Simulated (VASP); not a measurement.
Set up this calculation in VASP 6.6.1, as the native input.

- Task: single point
- Functional: r2SCAN
- Potentials or basis: VASP PAW PBE potentials, release 64 (Y_sv, Sb)
- Cutoff: 520 eV
- k mesh: 9 × 9 × 9
- Occupations: fermi-dirac, width 0.05 eV
- Spin: no spin polarisation
- Dipole correction: no
- Further INCAR settings: ALGO = Normal; EDIFF = 1e-07; NBANDS = 15

Crystal: YSb.

```
CELL_PARAMETERS angstrom
0.00000 3.10496 3.10496
3.10496 0.00000 3.10496
3.10496 3.10496 0.00000
ATOMIC_POSITIONS crystal
Y 0.50000 0.50000 0.50000
Sb 0.00000 0.00000 0.00000
```

One way to write it, as run:

POSCAR

```
YSb
1.0
    0.0000000000      3.1049606209      3.1049606209
    3.1049606209      0.0000000000      3.1049606209
    3.1049606209      3.1049606209      0.0000000000
Y Sb
1 1
Direct
    0.5000000000      0.5000000000      0.5000000000
    0.0000000000      0.0000000000      0.0000000000
```

INCAR.step1

```
SYSTEM = YSb
  PREC = Accurate
  ENCUT = 520
  ISMEAR = -1
  SIGMA = 0.05
  LREAL = .FALSE.
  LASPH = .TRUE.
  NELM = 100
  NBANDS = 15
  GGA = PE
  ALGO = Normal
  EDIFF = 1E-4
  LWAVE = .TRUE.
  LCHARG = .FALSE.
```

INCAR.step2

```
SYSTEM = YSb
  PREC = Accurate
  ENCUT = 520
  EDIFF = 1E-7
  ISMEAR = -1
  SIGMA = 0.05
  LREAL = .FALSE.
  LASPH = .TRUE.
  NELM = 100
  ALGO = Normal
  ISIF = 2
  LWAVE = .FALSE.
  LCHARG = .FALSE.
  METAGGA = R2SCAN
  LMIXTAU = .TRUE.
  NBANDS = 15
  ISTART = 1
```

KPOINTS

```
regular mesh
0
G
  9 9 9
  0 0 0
```

Potentials or basis: VASP PAW PBE potentials, release 64 (Y_sv, Sb).

Launch:

```console
$ cat potpaw_PBE.64/Y_sv/POTCAR potpaw_PBE.64/Sb/POTCAR > POTCAR
$ cp INCAR.step1 INCAR
$ mpirun -np 1 vasp_std > vasp.out
$ cp INCAR.step2 INCAR
$ mpirun -np 1 vasp_std > vasp.out
```

Results of the run:

```yaml
Pressure: 0.1 GPa
Band_gap_on_the_k_mesh: zero (band 8 reaches 5.67 eV, above the bottom of band 9 at 4.85 eV)
```

Caveat: the PAW data sets were made with another functional, which shifts forces and pressure a little; spin-orbit coupling is left out, which moves the levels of the heavy elements.

Wall time 78 s on 1 thread of Intel(R) Xeon(R) 6975P-C (Granite Rapids) (shared host), peak memory 0.24 GiB.
